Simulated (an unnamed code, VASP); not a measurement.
**TiS2: VASP beside the unnamed code**

Wanted: the spread between two codes on one cell, functional and k mesh. The cell is taken from a series of runs on this material, whose earlier steps may have relaxed, scaled, displaced or heated it; both programs get it as it stands.

Calculated with the unnamed code; plane waves, with VASP 6.6.1 beside it; PBE with D3(BJ).

## (1) The structure

The structure is trigonal, space group P-3m1 (No. 164). Conventional cell: a = 3.357 Å, b = 3.357 Å, c = 5.634 Å, α = 90.00°, β = 90.00°, γ = 120.00°. Nearest to S lie 3 Ti at 2.41 Å. Nearest to Ti lie 6 S at 2.41 Å. Farther neighbours and most contacts between anions are not listed.

## (2) VASP: zone-centre phonons, PBE with D3(BJ)

Second derivatives magnify differences that forces hide, and they need a tight electronic threshold.

Lines of VASP's logs that name or quote its potential files are left out.

The input, INCAR:

```
SYSTEM = TiS2
PREC = Accurate
ENCUT = 500
EDIFF = 1E-08
NELM = 120
ISMEAR = 1
SIGMA = 0.2
LREAL = .FALSE.
ALGO = Normal
GGA = PE
IVDW = 12
NBANDS = 18
LASPH = .TRUE.
LORBIT = 11
LWAVE = .FALSE.
LCHARG = .FALSE.
ISIF = 2
IBRION = 6
NFREE = 2
POTIM = 0.015
NSW = 1
GGA_COMPAT = .FALSE.
KPAR = 2
```

The input, POSCAR:

```
TiS2
1.0
    3.3569408793      0.0000000000      0.0000000000
   -1.6784704396      2.9071960805      0.0000000000
    0.0000000000      0.0000000000      5.6336066075
S Ti
2 1
Direct
    0.3333333334      0.6666666666      0.2544256769
    0.6666666666      0.3333333334      0.7455743231
    0.0000000000      0.0000000000      0.0000000000
```

The input, KPOINTS:

```
Automatic mesh
0
Gamma
15 15 8
0 0 0
```

The projector-augmented-wave data sets are S and Ti_sv (PBE family, release 64).

Run with:

```console
> mpirun -np 2 vasp_std
```

Numbers of over 12 decimals in the logs are rounded to 6 here.

Log:

```text
[banner, memory and clock lines left out]
running    2 mpi-ranks, on    1 nodes
 distrk:  each k-point on    1 cores,    2 groups
 distr:  one band on    1 cores,    1 groups

 POSCAR found type information on POSCAR S Ti
 POSCAR found :  2 types and       3 ions
 LDA part: xc-table for (Slater+PW92), standard interpolation
 POSCAR, INCAR and KPOINTS ok, starting setup
 FFT: planning ... GRIDC
 FFT: planning ... GRID_SOFT
 FFT: planning ... GRID
 WAVECAR not read
 entering main loop
       N       E                     dE             d eps       ncg     rms          rms(c)
DAV:   1     0.206898472894E+03    0.20690E+03   -0.11583E+04  6920   0.132E+03
DAV:   2    -0.231779324411E+01   -0.20922E+03   -0.20353E+03  7354   0.348E+02
DAV:   3    -0.227214514364E+02   -0.20404E+02   -0.19891E+02  9984   0.102E+02
DAV:   4    -0.234916434156E+02   -0.77019E+00   -0.76907E+00  8928   0.187E+01
DAV:   5    -0.235187958999E+02   -0.27152E-01   -0.27144E-01 10208   0.329E+00    0.149E+01
DAV:   6    -0.209785628785E+02    0.25402E+01   -0.30244E+01  8160   0.465E+01    0.109E+01
DAV:   7    -0.201658984942E+02    0.81266E+00   -0.16305E+01  8506   0.304E+01    0.613E+00
DAV:   8    -0.199538378239E+02    0.21206E+00   -0.29719E+00  7980   0.143E+01    0.271E+00
DAV:   9    -0.198965482340E+02    0.57290E-01   -0.41655E-01  8374   0.519E+00    0.685E-01
DAV:  10    -0.198968244335E+02   -0.27620E-03   -0.20298E-02  8034   0.118E+00    0.375E-01
DAV:  11    -0.198987725272E+02   -0.19481E-02   -0.12450E-02 10332   0.827E-01    0.385E-01
DAV:  12    -0.198968569160E+02    0.19156E-02   -0.78403E-03  9510   0.643E-01    0.892E-02
DAV:  13    -0.198968987533E+02   -0.41837E-04   -0.20298E-04  7720   0.110E-01    0.650E-02
DAV:  14    -0.198968635474E+02    0.35206E-04   -0.13307E-04  9446   0.788E-02    0.115E-02
DAV:  15    -0.198968638999E+02   -0.35254E-06   -0.38981E-06  7812   0.153E-02    0.923E-03
DAV:  16    -0.198968630620E+02    0.83798E-06   -0.56717E-06  8864   0.160E-02    0.272E-03
DAV:  17    -0.198968631629E+02   -0.10094E-06   -0.37710E-07  7996   0.534E-03    0.167E-03
DAV:  18    -0.198968631550E+02    0.78890E-08   -0.47491E-08  6990   0.196E-03
   1 F= -.21102114E+02 E0= -.21102766E+02  d E =0.195633E-02
[... from here on, the cycles between the ionic steps are left out ...]
   2 F= -.21101652E+02 E0= -.21102301E+02  d E =0.194926E-02
   3 F= -.21101652E+02 E0= -.21102301E+02  d E =0.194928E-02
   4 F= -.21101009E+02 E0= -.21101640E+02  d E =0.189172E-02
   5 F= -.21100891E+02 E0= -.21101562E+02  d E =0.201402E-02
   6 F= -.21101806E+02 E0= -.21102451E+02  d E =0.193308E-02
   7 F= -.21101806E+02 E0= -.21102451E+02  d E =0.193308E-02
   8 F= -.21100491E+02 E0= -.21101144E+02  d E =0.195828E-02
 Finite differences progress:
  Degree of freedom:   4/  4
  Displacement:        1/  2
  Total:               7/  8
 bond charge predicted
       N       E                     dE             d eps       ncg     rms          rms(c)
DAV:   1    -0.198673152822E+02    0.27922E-01   -0.24628E+00  8790   0.367E+01    0.434E-01
DAV:   2    -0.198948988597E+02   -0.27584E-01   -0.30593E-01  6916   0.465E+00    0.222E-01
DAV:   3    -0.198952687536E+02   -0.36989E-03   -0.62746E-03  9066   0.712E-01    0.132E-01
DAV:   4    -0.198952436937E+02    0.25060E-04   -0.14701E-03  8788   0.311E-01    0.853E-02
DAV:   5    -0.198952318618E+02    0.11832E-04   -0.32949E-04  8752   0.151E-01    0.326E-02
DAV:   6    -0.198952372248E+02   -0.53630E-05   -0.21503E-05  8506   0.394E-02    0.223E-02
DAV:   7    -0.198952375734E+02   -0.34856E-06   -0.30507E-06  8130   0.132E-02    0.844E-03
DAV:   8    -0.198952377125E+02   -0.13909E-06   -0.11027E-06  8158   0.794E-03    0.188E-03
DAV:   9    -0.198952376976E+02    0.14907E-07   -0.17900E-07  7924   0.331E-03    0.211E-03
DAV:  10    -0.198952376961E+02    0.14320E-08   -0.95028E-09  4476   0.690E-04
   9 F= -.21100491E+02 E0= -.21101144E+02  d E =0.195828E-02
 Finite differences progress:
  Degree of freedom:   4/  4
  Displacement:        2/  2
  Total:               8/  8
```

OUTCAR, selected parts (step 2):

```text
ion  position               nearest neighbor table
   1  0.333  0.667  0.254-   3 2.41   3 2.41   3 2.41
   2  0.667  0.333  0.746-   3 2.41   3 2.41   3 2.41
   3  0.000  0.000  0.000-   1 2.41   2 2.41   2 2.41   1 2.41   1 2.41   2 2.41

  LATTYP: Found a hexagonal cell.
 ALAT       =     3.3569408793
 C/A-ratio  =     1.6781965516

 Subroutine GETGRP returns: Found 12 space group operations
 (whereof 12 operations were pure point group operations)

The static configuration has the point symmetry D_3d.

 Found    192 irreducible k-points:

   k-points           NKPTS =    192   k-points in BZ     NKDIM =    192   number of bands    NBANDS=     18

   dimension x,y,z NGX =    24 NGY =   24 NGZ =   42
   dimension x,y,z NGXF=    48 NGYF=   48 NGZF=   84

   ENCUT  =  500.0 eV  36.75 Ry    6.06 a.u.   6.12  6.12 10.27*2*pi/ulx,y,z

   NELECT =      24.0000    total number of electrons

 k-points in reciprocal lattice and weights: Automatic mesh
   0.00000000  0.00000000  0.00000000       0.001
   0.06666667  0.00000000  0.00000000       0.003
   0.13333333  0.00000000  0.00000000       0.003
   0.20000000 -0.00000000  0.00000000       0.003
   0.26666667  0.00000000  0.00000000       0.003
   0.33333333  0.00000000  0.00000000       0.003
   0.40000000 -0.00000000  0.00000000       0.003
   0.46666667 -0.00000000  0.00000000       0.003
   0.06666667  0.06666667  0.00000000       0.003
[...]
0.33333333  0.26666667  0.50000000       0.007
   0.33333333  0.33333333  0.50000000       0.001

 Edisp (eV)   -1.20525

 average (electrostatic) potential at core
       1 -85.2685       2 -85.3192       3 -75.7420

 E-fermi :   5.9002

 k-point     1 :       0.0000    0.0000    0.0000
  band No.  band energies     occupation
    ...
      6      -6.2532      2.00000
      7       0.3317      2.00000
      8       3.1821      2.00000
      9       3.1821      2.00000
     10       5.9198      0.83540
     11       6.0982     -0.04807
     12       6.0982     -0.04807
     13       6.4631     -0.00051
     14       6.4631     -0.00051
     15       6.7799     -0.00000
    ...

 k-point     2 :       0.0667    0.0000    0.0000
  band No.  band energies     occupation
    ...
      8       3.0708      2.00000
      9       3.2012      2.00000
     10       5.5539      2.03437
     11       5.7673      1.89392
     12       5.9195      0.83787
     13       6.5918     -0.00001
     14       6.7702     -0.00000
     15       6.9185     -0.00000
     16       9.3146     -0.00000
     17       9.4122     -0.00000
    ...

 k-point     3 :       0.1333    0.0000    0.0000
  band No.  band energies     occupation
    ...
      8       2.7976      2.00000
      9       3.2513      2.00000
     10       4.6445      2.00000
     11       5.3299      2.00042
     12       5.8133      1.66427
     13       6.5425     -0.00005
     14       7.1263     -0.00000
     15       7.1775     -0.00000
     16       9.1921     -0.00000
     17       9.3866     -0.00000
    ...

 Edisp (eV)   -1.20525

  Total      -0.03010    -0.03010    -0.31651    -0.00000     0.00000     0.00000
  in kB      -0.87726    -0.87726    -9.22342    -0.00000     0.00000     0.00000
  external pressure =       -3.66 kB  Pullay stress =        0.00 kB

  energy-cutoff  :      500.00
  volume of cell :       54.98
      direct lattice vectors                 reciprocal lattice vectors
     3.356940879  0.000000000  0.000000000     0.297890263  0.171987023  0.000000000
    -1.678470440  2.907196080  0.000000000     0.000000000  0.343974047  0.000000000
     0.000000000  0.000000000  5.633606607     0.000000000  0.000000000  0.177506182

 POSITION                                       TOTAL-FORCE (eV/Angst)
 -----------------------------------------------------------------------------------
      0.00000      1.93813      1.43333        -0.000000      0.000000     -0.103541
      1.67847      0.96907      4.20027         0.000000      0.000000     -0.112695
      0.00000      0.00000     -0.01500         0.000000     -0.000000      0.216235
 -----------------------------------------------------------------------------------
    total drift:                                0.000001     -0.000000      0.000457

  FREE ENERGIE OF THE ION-ELECTRON SYSTEM (eV)
  ---------------------------------------------------
  free  energy   TOTEN  =       -21.1004910608 eV

  energy  without entropy=      -21.1024493378  energy(sigma->0) =      -21.10114382

 Eigenvectors and eigenvalues of the dynamical matrix
 ----------------------------------------------------

   1 f  =   11.333782 THz    71.212255 2PiTHz  378.054285 cm-1    46.872736 meV
             X         Y         Z           dx          dy          dz
      0.000000  1.938131  1.433334     0.000000   -0.000000    0.462158
      1.678470  0.969065  4.200272     0.000000   -0.000000    0.462158
      0.000000  0.000000  0.000000    -0.000000    0.000000   -0.756849

   2 f  =   10.140550 THz    63.714952 2PiTHz  338.252325 cm-1    41.937925 meV
             X         Y         Z           dx          dy          dz
      0.000000  1.938131  1.433334     0.000000   -0.000000   -0.707107
      1.678470  0.969065  4.200272    -0.000000    0.000000    0.707107
      0.000000  0.000000  0.000000    -0.000000    0.000000   -0.000000

   3 f  =    7.234413 THz    45.455154 2PiTHz  241.314026 cm-1    29.919113 meV
             X         Y         Z           dx          dy          dz
      0.000000  1.938131  1.433334    -0.377907   -0.597651    0.000000
      1.678470  0.969065  4.200272     0.377907    0.597651   -0.000000
      0.000000  0.000000  0.000000    -0.000000   -0.000000   -0.000000

   4 f  =    7.234413 THz    45.455154 2PiTHz  241.314026 cm-1    29.919113 meV
             X         Y         Z           dx          dy          dz
      0.000000  1.938131  1.433334    -0.597651    0.377907   -0.000000
      1.678470  0.969065  4.200272     0.597651   -0.377907    0.000000
      0.000000  0.000000  0.000000     0.000000    0.000000    0.000000

   5 f  =    4.948555 THz    31.092691 2PiTHz  165.066042 cm-1    20.465572 meV
             X         Y         Z           dx          dy          dz
      0.000000  1.938131  1.433334    -0.246893   -0.390437    0.000000
      1.678470  0.969065  4.200272    -0.246893   -0.390437    0.000000
      0.000000  0.000000  0.000000     0.404641    0.639899    0.000000

   6 f  =    4.948555 THz    31.092691 2PiTHz  165.066042 cm-1    20.465572 meV
             X         Y         Z           dx          dy          dz
      0.000000  1.938131  1.433334     0.390437   -0.246893    0.000000
      1.678470  0.969065  4.200272     0.390437   -0.246893   -0.000000
      0.000000  0.000000  0.000000    -0.639899    0.404641    0.000000

   7 f/i=    0.003140 THz     0.019728 2PiTHz    0.104735 cm-1     0.012985 meV
             X         Y         Z           dx          dy          dz
      0.000000  1.938131  1.433334     0.000000    0.000000    0.535173
      1.678470  0.969065  4.200272     0.000000    0.000000    0.535173
      0.000000  0.000000  0.000000     0.000000    0.000000    0.653590

   8 f/i=    0.003299 THz     0.020727 2PiTHz    0.110035 cm-1     0.013643 meV
             X         Y         Z           dx          dy          dz
      0.000000  1.938131  1.433334    -0.033630    0.534296   -0.000000
      1.678470  0.969065  4.200272    -0.033630    0.534296   -0.000000
      0.000000  0.000000  0.000000    -0.041039    0.652005   -0.000000

   9 f/i=    0.003299 THz     0.020727 2PiTHz    0.110035 cm-1     0.013643 meV
             X         Y         Z           dx          dy          dz
      0.000000  1.938131  1.433334    -0.534296   -0.033630    0.000000
      1.678470  0.969065  4.200272    -0.534296   -0.033630    0.000000
      0.000000  0.000000  0.000000    -0.652005   -0.041039    0.000000

 ELASTIC MODULI CONTR FROM IONIC RELAXATION (kBar)
 Direction    XX          YY          ZZ          XY          YZ          ZX
 --------------------------------------------------------------------------------
 XX        -391.2607   -277.3923   -642.1358     -0.0000    200.8356      0.0000
 YY        -277.3923   -391.2607   -642.1358     -0.0000   -200.8356     -0.0000
 ZZ        -642.1358   -642.1358  -1233.3405     -0.0000      0.0000      0.0000
 XY          -0.0000     -0.0000     -0.0000    -56.9342     -0.0000    200.8355
 YZ         200.8356   -200.8356      0.0000     -0.0000   -708.4488     -0.0000
 ZX           0.0000     -0.0000      0.0000    200.8355     -0.0000   -708.4479
 --------------------------------------------------------------------------------

 total charge
# of ion       s       p       d       tot
------------------------------------------
    1        1.358   2.378   0.000   3.735
    2        1.358   2.378   0.000   3.735
    3        2.192   6.201   1.828  10.220
--------------------------------------------------
tot          4.907  10.956   1.828  17.691

[... 3 further parts left out ...]
```

CONTCAR:

```
TiS2
   1.00000000000000
     3.3569408793000002    0.0000000000000000    0.0000000000000000
    -1.6784704396000001    2.9071960804999999    0.0000000000000000
     0.0000000000000000    0.0000000000000000    5.6336066075000000
  S               Ti
     2     1
Direct
     0.3333333333999988    0.6666666666000012    0.2544256768999986
     0.6666666666000012    0.3333333333999988    0.7455743231000014
     0.0000000000000000    0.0000000000000000   -0.0026625927305663
```

Levels, forces or a CONTCAR printed for this step are those of its last displaced cell, not of the structure at rest.

[end of part 1 of 2]

[Lines on the potential files, build, host, timing and source positions are cut from VASP's logs without a mark.]

[Logs are printed without paths, hosts, clocks, repeated set-up lines and the standing remarks that a program may print on its own settings, such as how far it seeks lower states.]

[Hosts, paths, dates, database ids (printed as entryN), source tags and the programs' standing remarks are cut or masked in the printed files.]

[VASP runs that did not converge can be left out without a line of their own.]
